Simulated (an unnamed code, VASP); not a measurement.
# Cross-check of CrSBr between VASP and the unnamed code, part 2 of 3

Aim: how closely do two programs agree when they are given the same cell, functional and k mesh?

VASP 6.6.1 and the unnamed code.

So far: Set-up; VASP: single point, LDA.

### Step 3. The unnamed code: single point, LDA

Level of this step: the unnamed code beside VASP: Kohn-Sham DFT, plane waves, LDA (unnamed code).

The unnamed code runs on its default PAW (the set named soft_2) files.

The same cell, functional (in two slightly different forms), mesh and smearing now go to the unnamed code, which takes its cutoff from its data sets.

File input.yaml:

```yaml
crystal:
  lattice:
    - [3.54045614, 0.0, 0.0]
    - [0.0, 4.75547185, 0.0]
    - [0.0, 0.0, 20.6079277397]
  atoms:
    - { symbol: Br, position: [0.5, 0.5, 0.636062388] }
    - { symbol: Br, position: [0.0, 0.0, 0.363937612] }
    - { symbol: Cr, position: [0.0, 0.5, 0.549390363], spin: 3.0 }
    - { symbol: Cr, position: [0.5, 0.0, 0.450609637], spin: 3.0 }
    - { symbol: S, position: [0.0, 0.0, 0.52871555] }
    - { symbol: S, position: [0.5, 0.5, 0.47128445] }
hamiltonian:
  xc: lda
  pseudopotentials: { kind: paw }
magnetization:
  spin_polarized: true
kpoints:
  mp_grid: { grid: [2, 2, 1] }
scf:
  occupations: { method: gaussian, width: 0.05 }
  n_extra_bands: 10
efield:
  axis: 3
  dipole_correction: true
  ramp_width: 0.04
output:
  forces: true
  eigenvalues: true
```

On the command line:

```sh
> dft run input.yaml --threads 4 --pin off --max-ram 9216MiB --backend cpu --events-out ev --progress --plain --runs-dir out
```

Numbers of over 12 decimals in the logs are rounded to 6 here.

The program printed:

```text
scf.n_extra_bands = 10 over 27 filled bands (N_el = 54.0): the run solves 37 bands
Engine: dft, aarch64-unknown-linux-gnu
Pseudopotentials: kind: paw
Pseudopotential: Br, paw, valence charge 7, recommended cutoff 420 eV (normal), Br.paw
Pseudopotential: Cr, paw, valence charge 14, recommended cutoff 420 eV (normal), Cr.paw
Pseudopotential: S, paw, valence charge 6, recommended cutoff 420 eV (normal), S.paw
Functional definition: SPW92
  exchange = slater_x
  correlation = pw_c
Crystal: 6 atoms, lattice volume = 346.966 Å³
Basis set: ecut = 420 eV, 6737 PW (Γ)
Bands: 37, of which v1, the nominal top of the filled ones, is band 27 counted from 1 (26 counted from 0)
Symmetry: 4 space group operations
k-points: 4
Non-local potential: Br, projectors of the file, l = 0: 2, l = 1: 2, l = 2: 2
Non-local potential: Cr, projectors of the file, l = 0: 3, l = 1: 2, l = 2: 3, l = 3: 1
Non-local potential: S, projectors of the file, l = 0: 2, l = 1: 2, l = 2: 2
PAW form: soft (Blöchl's): semilocal exchange-correlation on the pseudo side does not see the compensation charge
PAW frozen core: Br, regenerated for the run's functional, and the local potential with it (the file was generated under x = pbe(κ = 0.804, μ = 0.219515), c = pbe(β = 0.066725))
PAW frozen core: Cr, regenerated for the run's functional, and the local potential with it (the file was generated under x = pbe(κ = 0.804, μ = 0.219515), c = pbe(β = 0.066725))
PAW frozen core: S, regenerated for the run's functional, and the local potential with it (the file was generated under x = pbe(κ = 0.804, μ = 0.219515), c = pbe(β = 0.066725))
PAW one-centre angular grid: Br, 110 points (default); XC on 64 Gauss nodes
PAW one-centre angular grid: Cr, 590 points (default); XC on 64 Gauss nodes
PAW one-centre angular grid: S, 110 points (default); XC on 64 Gauss nodes
Initial density: superposition of atomic densities (neutral atoms: chi_scale 0, normalization atom)
Starting moments: Σ|m| = 6 μB on 2 of 6 sites
Initial wavefunctions: pseudopotential atomic-orbital guess
Functional: x = slater, c = lda
SCF iter   1: F=—  HF=-13778.466158 eV  |F-HF|=—  |Δ(HF+E_count)|=         —  Δρ=3.30e-2 (↑3.30e-2 ↓2.99e-2)  dr2=1.46e1  dr2_m=2.65e-1  M=6.000 μB ∫|m|=6.198 μB  β_m=1.00  ethr=3.10e-3  p=-0.000 e·Å  D=-3.48e-14 V/Å  ΔV_dip=0.00 eV  dr2_dipole=1.26e-5  V_vac-E_F(+/−)=5.66/5.66 eV  ⟨swp⟩=12.4  Hψ=1673  notcnv=0
Mixer restart at iter 1: flushing history
efield: sawtooth ramp at fractional position 0.9800 (placed from the atoms, in the widest stretch of the axis that holds none; the zero of the levels goes with the place), width 0.0400; the density the first Hamiltonian is built on has a dipole p = -0.000 e·Å; the dipole correction subtracts the counter field D = -3.48e-14 V/Å, which shifts the + side's vacuum level by +0.00 eV against the − side's; the planar-averaged density in the ramp window peaks in size at 3.7e-6 e/Å³
preconditioner: auto → Resta (q_TF=auto, 2.001 Å⁻¹)  ε∞=3.0  [insulator: Δε(μ)=0.341 eV  Ē_g=8.739 eV  σ=0.050 eV  W_gap=1.00  n_scr=44 (ndim 8)  ℏωp=12.3 eV  f_vac=0.597  D(μ)=0.00/eV (n_scr^D=0)  ε∞_Penn≈3.0  vacuum switching on, ρ_ref=5.5e-3 e/Å³]
spin=Collinear: Resta preconditioning applied to the charge; magnetization (m = ρ↑ − ρ↓) channel mixes plain (no charge-response kernel on spin).
SCF iter   2: F=—  HF=-13776.390629 eV  |F-HF|=—  |Δ(HF+E_count)|=    2.08e0  Δρ=1.42e-2 (↑1.01e-2 ↓1.42e-2)  dr2=8.95e-1  dr2_m=2.69e-1  M=6.000 μB ∫|m|=6.484 μB  β_m=1.00  ethr=3.10e-3  p=0.001 e·Å  D=3.86e-4 V/Å  ΔV_dip=-0.01 eV  dr2_dipole=1.01e-5  V_vac-E_F(+/−)=6.23/6.24 eV  ⟨swp⟩=3.4  Hψ=724  notcnv=0  defer=20  κ⁻¹=1.0e0(r=1)
density mixer auto → broyden: gapped, with many states about μ (density of states about μ 0.64 of a free-electron gas's, 44 screened modes)
SCF iter   3: F=—  HF=-13776.020162 eV  |F-HF|=—  |Δ(HF+E_count)|=   3.70e-1  Δρ=5.08e-3 (↑5.05e-3 ↓5.08e-3)  dr2=1.99e-1  dr2_m=2.42e-3  M=6.000 μB ∫|m|=6.612 μB  β_m=1.00  ethr=1.66e-3  p=-0.000 e·Å  D=-1.23e-5 V/Å  ΔV_dip=0.00 eV  dr2_dipole=2.03e-7  V_vac-E_F(+/−)=6.13/6.13 eV  ⟨swp⟩=2.0  Hψ=430  notcnv=0  defer=20  κ⁻¹=3.7e-2(r=2)
SCF iter   4: F=—  HF=-13775.884395 eV  |F-HF|=—  |Δ(HF+E_count)|=   1.36e-1  Δρ=2.89e-3 (↑2.85e-3 ↓2.89e-3)  dr2=6.22e-2  dr2_m=4.21e-4  M=6.000 μB ∫|m|=6.644 μB  β_m=1.00  ethr=3.68e-4  p=0.000 e·Å  D=4.31e-5 V/Å  ΔV_dip=-0.00 eV  dr2_dipole=1.52e-8  V_vac-E_F(+/−)=5.98/5.98 eV  ⟨swp⟩=2.5  Hψ=504  notcnv=0  defer=20  κ⁻¹=2.3e-3(r=3)
SCF iter   5: F=—  HF=-13775.845653 eV  |F-HF|=—  |Δ(HF+E_count)|=         —  Δρ=6.15e-4 (↑6.15e-4 ↓6.15e-4)  dr2=4.12e-3  dr2_m=2.69e-5  M=6.000 μB ∫|m|=6.668 μB  β_m=1.00  ethr=1.15e-4  p=0.000 e·Å  D=1.76e-6 V/Å  ΔV_dip=-0.00 eV  dr2_dipole=1.06e-8  V_vac-E_F(+/−)=5.86/5.86 eV  ⟨swp⟩=2.2  Hψ=540  notcnv=0  defer=20  κ⁻¹=2.3e-3(r=3)
SCF iter   6: F=—  HF=-13775.846947 eV  |F-HF|=—  |Δ(HF+E_count)|=   1.29e-3  Δρ=4.00e-4 (↑4.00e-4 ↓3.82e-4)  dr2=2.00e-3  dr2_m=1.46e-5  M=6.000 μB ∫|m|=6.663 μB  β_m=1.00  ethr=7.64e-6  p=0.000 e·Å  D=1.36e-5 V/Å  ΔV_dip=-0.00 eV  dr2_dipole=1.73e-9  V_vac-E_F(+/−)=5.85/5.85 eV  ⟨swp⟩=2.1  Hψ=386  notcnv=0  defer=20  κ⁻¹=3.8e-5(r=4)
SCF iter   7: F=—  HF=-13775.848201 eV  |F-HF|=—  |Δ(HF+E_count)|=   1.25e-3  Δρ=1.15e-4 (↑1.15e-4 ↓1.13e-4)  dr2=1.92e-4  dr2_m=5.41e-6  M=6.000 μB ∫|m|=6.655 μB  β_m=1.00  ethr=3.70e-6  p=0.000 e·Å  D=6.33e-6 V/Å  ΔV_dip=-0.00 eV  dr2_dipole=6.11e-10  V_vac-E_F(+/−)=5.83/5.83 eV  ⟨swp⟩=2.2  Hψ=461  notcnv=0  defer=20  κ⁻¹=2.7e-6(r=5)
SCF iter   8: F=—  HF=-13775.848176 eV  |F-HF|=—  |Δ(HF+E_count)|=   2.51e-5  Δρ=5.76e-5 (↑5.76e-5 ↓5.01e-5)  dr2=6.13e-5  dr2_m=5.11e-7  M=6.000 μB ∫|m|=6.656 μB  β_m=1.00  ethr=3.55e-7  p=0.000 e·Å  D=3.10e-6 V/Å  ΔV_dip=-0.00 eV  dr2_dipole=1.63e-13  V_vac-E_F(+/−)=5.83/5.83 eV  ⟨swp⟩=2.6  Hψ=508  notcnv=0  defer=20  κ⁻¹=5.3e-7(r=6)
SCF iter   9: F=—  HF=-13775.848166 eV  |F-HF|=—  |Δ(HF+E_count)|=   9.98e-6  Δρ=3.09e-5 (↑3.09e-5 ↓1.72e-5)  dr2=5.81e-6  dr2_m=5.96e-7  M=6.000 μB ∫|m|=6.657 μB  β_m=1.00  ethr=1.14e-7  p=0.000 e·Å  D=2.43e-6 V/Å  ΔV_dip=-0.00 eV  dr2_dipole=2.93e-10  V_vac-E_F(+/−)=5.82/5.82 eV  ⟨swp⟩=2.0  Hψ=418  notcnv=0  defer=20  κ⁻¹=1.3e-7(r=7)
[...]
Mixer restart at iter 22: flushing history
iter 23 met the thresholds in force, and the SCF goes on: an eigenvalue changes by 7.62 meV, over its tolerance of 1.00 meV (output.eigenvalues, Limitations)
SCF iter  23: F=-13775.848175 eV  HF=-13775.848175 eV  |F-HF|=6.30e-9  |Δ(HF+E_count)|=  9.39e-10  Δρ=7.27e-7 (↑7.27e-7 ↓3.84e-7)  dr2=6.49e-9  dr2_m=1.06e-10  M=6.000 μB ∫|m|=6.657 μB  β_m=1.00  ethr=4.14e-12  p=-0.000 e·Å  D=-8.73e-7 V/Å  ΔV_dip=0.00 eV  dr2_dipole=9.22e-11  V_vac-E_F(+/−)=5.81/5.81 eV  ⟨swp⟩=1.4  Hψ=762  notcnv=0  κ⁻¹=1.0e0(r=1)
iter 24 met the thresholds in force, and the SCF goes on: an eigenvalue changes by 4.03 meV, over its tolerance of 1.00 meV (output.eigenvalues, Limitations)
SCF iter  24: F=-13775.848175 eV  HF=-13775.848175 eV  |F-HF|=2.24e-9  |Δ(HF+E_count)|=  7.22e-10  Δρ=2.18e-7 (↑2.18e-7 ↓1.11e-7)  dr2=1.76e-9  dr2_m=1.42e-11  M=6.000 μB ∫|m|=6.657 μB  β_m=1.00  ethr=4.14e-12  p=0.000 e·Å  D=2.32e-6 V/Å  ΔV_dip=-0.00 eV  dr2_dipole=4.91e-10  V_vac-E_F(+/−)=5.81/5.81 eV  ⟨swp⟩=1.0  Hψ=744  notcnv=0  κ⁻¹=1.3e-1(r=2)
iter 25 met the thresholds in force, and the SCF goes on: an eigenvalue changes by 2.26 meV, over its tolerance of 1.00 meV (output.eigenvalues, Limitations)
SCF iter  25: F=-13775.848175 eV  HF=-13775.848175 eV  |F-HF|=7.37e-10  |Δ(HF+E_count)|=  1.56e-10  Δρ=1.43e-7 (↑1.43e-7 ↓7.48e-8)  dr2=6.11e-10  dr2_m=5.15e-12  M=6.000 μB ∫|m|=6.657 μB  β_m=1.00  ethr=3.27e-12  p=-0.000 e·Å  D=-1.43e-6 V/Å  ΔV_dip=0.00 eV  dr2_dipole=1.77e-10  V_vac-E_F(+/−)=5.81/5.81 eV  ⟨swp⟩=1.2  Hψ=676  notcnv=0  κ⁻¹=1.4e-2(r=3)
iter 26 met the thresholds in force, and the SCF goes on: an eigenvalue changes by 1.10 meV, over its tolerance of 1.00 meV (output.eigenvalues, Limitations)
SCF iter  26: F=-13775.848175 eV  HF=-13775.848175 eV  |F-HF|=1.47e-10  |Δ(HF+E_count)|=  5.64e-11  Δρ=6.58e-8 (↑6.58e-8 ↓5.17e-8)  dr2=1.51e-10  dr2_m=3.62e-13  M=6.000 μB ∫|m|=6.657 μB  β_m=1.00  ethr=1.13e-12  p=0.000 e·Å  D=1.71e-7 V/Å  ΔV_dip=-0.00 eV  dr2_dipole=2.36e-12  V_vac-E_F(+/−)=5.81/5.81 eV  ⟨swp⟩=1.2  Hψ=697  notcnv=0  κ⁻¹=4.0e-3(r=4)
SCF iter  27: F=-13775.848175 eV  HF=-13775.848175 eV  |F-HF|=7.46e-11  |Δ(HF+E_count)|=  3.64e-12  Δρ=5.64e-8 (↑5.64e-8 ↓3.40e-8)  dr2=3.31e-11  dr2_m=4.32e-13  M=6.000 μB ∫|m|=6.657 μB  ethr=1.00e-12  p=0.000 e·Å  D=3.50e-9 V/Å  ΔV_dip=-0.00 eV  dr2_dipole=2.41e-14  V_vac-E_F(+/−)=5.81/5.81 eV  ⟨swp⟩=1.1  Hψ=625  notcnv=0
SCF 1 converged in 27 iterations: F = -13775.848175 eV  dr2 = 3.31e-11
  greatest PAW one-centre occupation: 1.000 electrons in one spin orbital (limit 2), on the Cr atom at site 3 (counted from 0), in its partial waves of l = 0
this state was not tested for a lower state beside it, because the mixer in use, unlike msr1, does not test its closes by its own steps (another_mixer; see scf.mixing.algorithm and scf.lower_state_search)
SCF converged after 27 iterations
an eigenvalue changed by more than its tolerance at an iteration that met the thresholds in force, so the SCF went on 6 times, its first undamped step at iteration 22: the last check found none over its tolerance
Magnetization: 6.0000 μB (30.0000 up, 24.0000 down)
Absolute magnetization: 6.6523 μB (∫|ρ↑−ρ↓|, with the PAW one-centre terms)
Spin contamination: 0.1196 ħ² per cell (⟨S²⟩ above its minimum at these occupations)
Per-site moments (μB) at R_I (Å): [(-0.00630733, 1.037335), (-0.00630733, 1.037335), (2.693742, 0.986946), (2.693742, 0.986946), (-0.084534, 0.986946), (-0.084534, 0.986946)]
Free energy (F): -13775.848175 eV
Harris-Foulkes:  -13775.848175 eV  (|F-HF|=7.46e-11)
Internal energy: -13775.848150 eV  (E = F + TS)
E sigma→0 (E₀):  -13775.848162 eV
Entropy (-TS):   -0.000024 eV (-0.004 meV/atom)
Fermi energy:    -1.203061 eV
Dipole field:    D = 0.000000 V/Å  (p = 0.000000 e·Å, saw-weighted, corrected)
Work function:   Φ+ = 5.8150 eV   Φ− = 5.8150 eV
Levels:          The Fermi level and band energies are counted from a zero that moves with the ramp; work functions are not
--- Per-component energies (eV) ---
  E_band       = -1054.728456
  E_kinetic    = 1164.252522
  E_local      = -32539.357205  (includes V_loc(G=0)·N_el)
  E_nonlocal   = 373.799838
  E_hartree    = 15600.401391
  E_xc         = -988.314723
  E_vxc        = -735.801815  (∫ρ·V_xc dr)
  E_paw        = -7744.076898  (= ΣΔE_a)
  E_vpaw       = -518.425793  (= ΣTr[D̂ρ^β])
  E_aug_tail   = 0.000708  (compensation charges beyond the density's cutoff)
  E_efield     = 0.000000  (sawtooth field / dipole correction)
  E_vefield    = 0.000000  (∫n·V_field dr)
  E_ewald      = 10355.996551
  E_core_change = 1.449667  (= ΣΔE_core)
  E_smearing   = -0.000024  (= −TS)
  E_closure    = 0.000000  (closes the sum)
  Σ components = -13775.848175   (vs F -13775.848175, Δ=0.00e0)
--- Forces (eV/Å), atoms counted from 1 ---
  atom   1  Br     0.00000000     0.00000000    -0.81191083
  atom   2  Br     0.00000000     0.00000000     0.81191086
  atom   3  Cr     0.00000000     0.00000000     0.09809224
  atom   4  Cr     0.00000000     0.00000000    -0.09809245
  atom   5  S      0.00000000     0.00000000    -0.69238733
  atom   6  S      0.00000000     0.00000000     0.69238666
  max |Σ_I F_I| component: 8.53e-7 eV/Å
--- Band table (eV; the first three rows and the last of 8) ---
  k-point 0 ↑: bands = [... 23 lower, -2.6216, -2.4349, -2.3307, -2.2873, -2.1155, -1.6398, -1.3223, -1.0825, ... 6 higher]
  k-point 1 ↑: bands = [... 23 lower, -3.0100, -2.4909, -2.4909, -1.8326, -1.8326, -1.7652, -1.7652, 0.6808, ... 6 higher]
  k-point 2 ↑: bands = [... 23 lower, -3.4117, -2.3003, -2.3003, -2.0823, -2.0823, -1.7522, -1.7522, -1.0591, ... 6 higher]
  k-point 3 ↓: bands = [... 23 lower, -3.1726, 0.0838, 0.0838, 0.5708, 0.5708, 0.6342, 0.6342, 2.0132, ... 6 higher]
```

Elapsed: 5 s, on 4 threads of Arm Neoverse V2, shared host; peak memory 0.61 GiB; 17 s of CPU time.

### Step 4. Side by side

Known differences besides the potentials themselves: the two LDA forms differ slightly; the data sets hold 54 valence electrons in the unnamed code (default PAW (the set named soft_2) files) and 38 in VASP; the cutoff is 420 eV in the unnamed code and 350 eV in VASP (PREC = Normal); the unnamed code makes its cores anew for this functional, VASP keeps those of its PBE data sets; VASP's log shows a relativistic correction to its local exchange, the unnamed code's none; site moments are counted in spheres of each program's own size. Total energies have different zeros and are not compared.

Both answers:

```
              quantity  unnamed  VASP  difference
gap on the k mesh (eV)   0.240  0.226      +0.014
     total moment (μB)    6.00   6.00        0.00
    moment on Cr3 (μB)    2.69   2.93       -0.23
    moment on Cr4 (μB)    2.69   2.93       -0.23
     moment on S5 (μB)   -0.09  -0.10       +0.01
     moment on S6 (μB)   -0.09  -0.10       +0.01
```

Forces (eV/Å; atoms numbered as in POSCAR):

```
atom       unnamed x, y, z          VASP x, y, z
 Br1  0.000, 0.000, -0.812  0.000, 0.000, -0.785
 Br2   0.000, 0.000, 0.812   0.000, 0.000, 0.785
 Cr3   0.000, 0.000, 0.098   0.000, 0.000, 0.125
 Cr4  0.000, 0.000, -0.098  0.000, 0.000, -0.125
  S5  0.000, 0.000, -0.692  0.000, 0.000, -0.657
  S6   0.000, 0.000, 0.692   0.000, 0.000, 0.657
```

The forces differ by 17 meV/Å r.m.s., which is 5.0 % of the r.m.s. force of 0.34 eV/Å (both taken over all components). A gap on the mesh is an upper bound, since the band edges may lie between its points.

### Step 5. Further runs

Further runs change the set-up of one program: the unnamed code's method, potentials or start, or VASP's data sets, cutoff or form of LDA. The table gives the unnamed code less VASP for each quantity, since a change that brings one quantity closer may part another.

```
                                        run  r.m.s. force difference (meV/Å)  gap on the k mesh (eV)  total moment (μB)
                                   as above                               17                   0.014                  0
                       cores kept as stored                               14                   0.013                  0
  unnamed's larger PAW set (cutoff 1070 eV)                               17                   0.020                  0
norm-conserving potentials (cutoff 1279 eV)                              8.7                  0.0051                  0
```

Wall times of the further runs, in the table's order: the unnamed code 5.5 s, the unnamed code 20 s and the unnamed code 22 s, on 4 threads of Arm Neoverse V2, shared host.

### Step 6. VASP: single point, PBEsol

A single point gives forces, pressure and levels at one fixed geometry, so differences don't come from the geometry; what else differs is listed under the comparison.

File INCAR:

```
SYSTEM = CrSBr
PREC = Normal
ENCUT = 350
EDIFF = 1E-06
NELM = 120
ISMEAR = 0
SIGMA = 0.05
LREAL = .FALSE.
ALGO = Normal
GGA = PS
NBANDS = 32
ISPIN = 2
MAGMOM = 0 0 3 3 0 0
LASPH = .TRUE.
LMAXMIX = 4
LORBIT = 11
LWAVE = .FALSE.
LCHARG = .FALSE.
KPAR = 4
IDIPOL = 3
LDIPOL = .TRUE.
DIPOL = 0.5 0.5 0.5
LVHAR = .TRUE.
LVACPOTAV = .TRUE.
```

File POSCAR:

```
CrSBr
1.0
    3.5404561400      0.0000000000      0.0000000000
    0.0000000000      4.7554718500      0.0000000000
    0.0000000000      0.0000000000     20.6079277397
Br Cr S
2 2 2
Direct
    0.5000000000      0.5000000000      0.6360623880
    0.0000000000      0.0000000000      0.3639376120
    0.0000000000      0.5000000000      0.5493903630
    0.5000000000      0.0000000000      0.4506096370
    0.0000000000      0.0000000000      0.5287155500
    0.5000000000      0.5000000000      0.4712844500
```

File KPOINTS:

```
Automatic mesh
0
Gamma
7 6 1
0 0 0
```

PAW data sets: Br, Cr and S (PBE family, release 64).

On the command line:

```sh
> mpirun -np 4 vasp_std
```

The program printed:

```text
[banner, memory and clock lines left out]
running    4 mpi-ranks, on    1 nodes
[...]
[... a notice as in an earlier step ...]

 LDA part: xc-table for (Slater+PW92), standard interpolation
 POSCAR, INCAR and KPOINTS ok, starting setup
[...]
entering main loop
       N       E                     dE             d eps       ncg     rms          rms(c)
DAV:   1     0.290339185451E+03    0.29034E+03   -0.10282E+04  2048   0.682E+02
DAV:   2     0.114114881317E+02   -0.27893E+03   -0.26035E+03  2312   0.193E+02
DAV:   3    -0.385883193560E+02   -0.50000E+02   -0.48363E+02  2960   0.912E+01
DAV:   4    -0.409142090661E+02   -0.23259E+01   -0.23152E+01  2784   0.274E+01
[...]
DAV:  26    -0.371779585671E+02   -0.13185E-05   -0.17773E-08  1656   0.711E-04    0.234E-04
DAV:  27    -0.371779598744E+02   -0.13072E-05   -0.22018E-08  1640   0.595E-04    0.980E-05
DAV:  28    -0.371779606575E+02   -0.78318E-06   -0.14705E-08  1600   0.547E-04
 [... a notice as in an earlier step ...]

   1 F= -.37177961E+02 E0= -.37177961E+02  d E =-.189026E-08  mag=     6.0000
```

OUTCAR, selected parts (step 6):

```text
  Total       -2.8517904     -2.6404542     -2.2214359      0.0000000      0.0000000      0.0000000
  in kB      -13.1686430    -12.1927612    -10.2578706      0.0000000      0.0000000      0.0000000
  external PRESSURE =     -11.8730916 kB  Pullay stress =       0.0000000 kB

 POSITION                                       TOTAL-FORCE (eV/Angst)
 -----------------------------------------------------------------------------------
      1.77023      2.37774     13.10793         0.000000      0.000000     -0.272867
      0.00000      0.00000      7.50000         0.000000      0.000000      0.272867
      0.00000      2.37774     11.32180         0.000000      0.000000     -0.100515
      1.77023      0.00000      9.28613         0.000000      0.000000      0.100515
      0.00000      0.00000     10.89573         0.000000      0.000000     -0.336313
      1.77023      2.37774      9.71220         0.000000      0.000000      0.336313
 -----------------------------------------------------------------------------------
    total drift:                                0.000000      0.000000      0.000000

  FREE ENERGIE OF THE ION-ELECTRON SYSTEM (eV)
  ---------------------------------------------------
  free  energy   TOTEN  =       -37.1779606575 eV

  energy  without entropy=      -37.1779606556  energy(sigma->0) =      -37.17796066

 magnetization (x)
# of ion       s       p       d       tot
------------------------------------------
    1        0.001  -0.001   0.006   0.005
    2        0.001  -0.001   0.006   0.005
    3        0.044   0.044   2.885   2.974
    4        0.044   0.044   2.885   2.974
    5       -0.008  -0.120   0.000  -0.128
    6       -0.008  -0.120   0.000  -0.128
--------------------------------------------------
tot          0.075  -0.154   5.781   5.702

[... 1 part as in an earlier step ...]

[... 2 further parts left out ...]
[key lines of the parts left out:]
E-fermi :  -2.3803
```

### Step 7. The unnamed code: single point, PBEsol

The same cell, functional, mesh and smearing now go to the unnamed code, which takes its cutoff from its data sets.

input.yaml: that of step 3 with these lines changed.

```diff
@@ -13,3 +13,3 @@
 hamiltonian:
-  xc: lda
+  xc: pbesol
   pseudopotentials: { kind: paw }
@@ -18,3 +18,3 @@
 kpoints:
-  mp_grid: { grid: [2, 2, 1] }
+  mp_grid: { grid: [7, 6, 1] }
 scf:
@@ -29 +29,5 @@
   eigenvalues: true
+  write_density: true
+  write_potential: true
+  elf: true
+  volumetric_format: npy
```

On the command line:

```sh
> dft run input.yaml --threads 4 --pin off --max-ram 9216MiB --backend cpu --events-out ev --progress --plain --runs-dir out
```

The program printed:

```text
[...]
Crystal: 6 atoms, lattice volume = 346.966 Å³
Basis set: ecut = 420 eV, 6737 PW (Γ), exchange–correlation on 48×64×288 points (8 copies of the dense FFT grid, shifted against one another)
Bands: 37, of which v1, the nominal top of the filled ones, is band 27 counted from 1 (26 counted from 0)
[...]
k-point 1 ↑: bands = [... 23 lower, -2.9375, -2.4112, -2.1435, -2.0601, -1.8355, -1.8326, -1.6325, -0.3168, ... 6 higher]
  k-point 2 ↑: bands = [... 23 lower, -2.8934, -2.4324, -2.0890, -1.9286, -1.7945, -1.7448, -1.7003, 0.4004, ... 6 higher]
  k-point 15 ↓: bands = [... 23 lower, -3.0456, 0.4511, 0.4512, 0.9481, 0.9481, 1.0585, 1.0585, 2.1456, ... 6 higher]
[key lines of the parts left out:]
SCF converged after 21 iterations
Magnetization: 6.0000 μB (30.0000 up, 24.0000 down)
Free energy (F): -13945.441961 eV
Fermi energy:    -1.032290 eV
Dipole field:    D = 0.000007 V/Å  (p = 0.000014 e·Å, saw-weighted, corrected)
Work function:   Φ+ = 5.6502 eV   Φ− = 5.6503 eV
```

The job ended after 21 s (4 threads; peak memory 0.9 GiB).

[end of part 2 of 3]

[Lines on the potential files, build, host, timing and source positions are cut from VASP's logs without a mark.]

[Logs are printed without paths, hosts, clocks, repeated set-up lines and the standing remarks that a program may print on its own settings, such as how far it seeks lower states.]

[Hosts, paths, dates, database ids (printed as entryN), source tags and the programs' standing remarks are cut or masked in the printed files.]
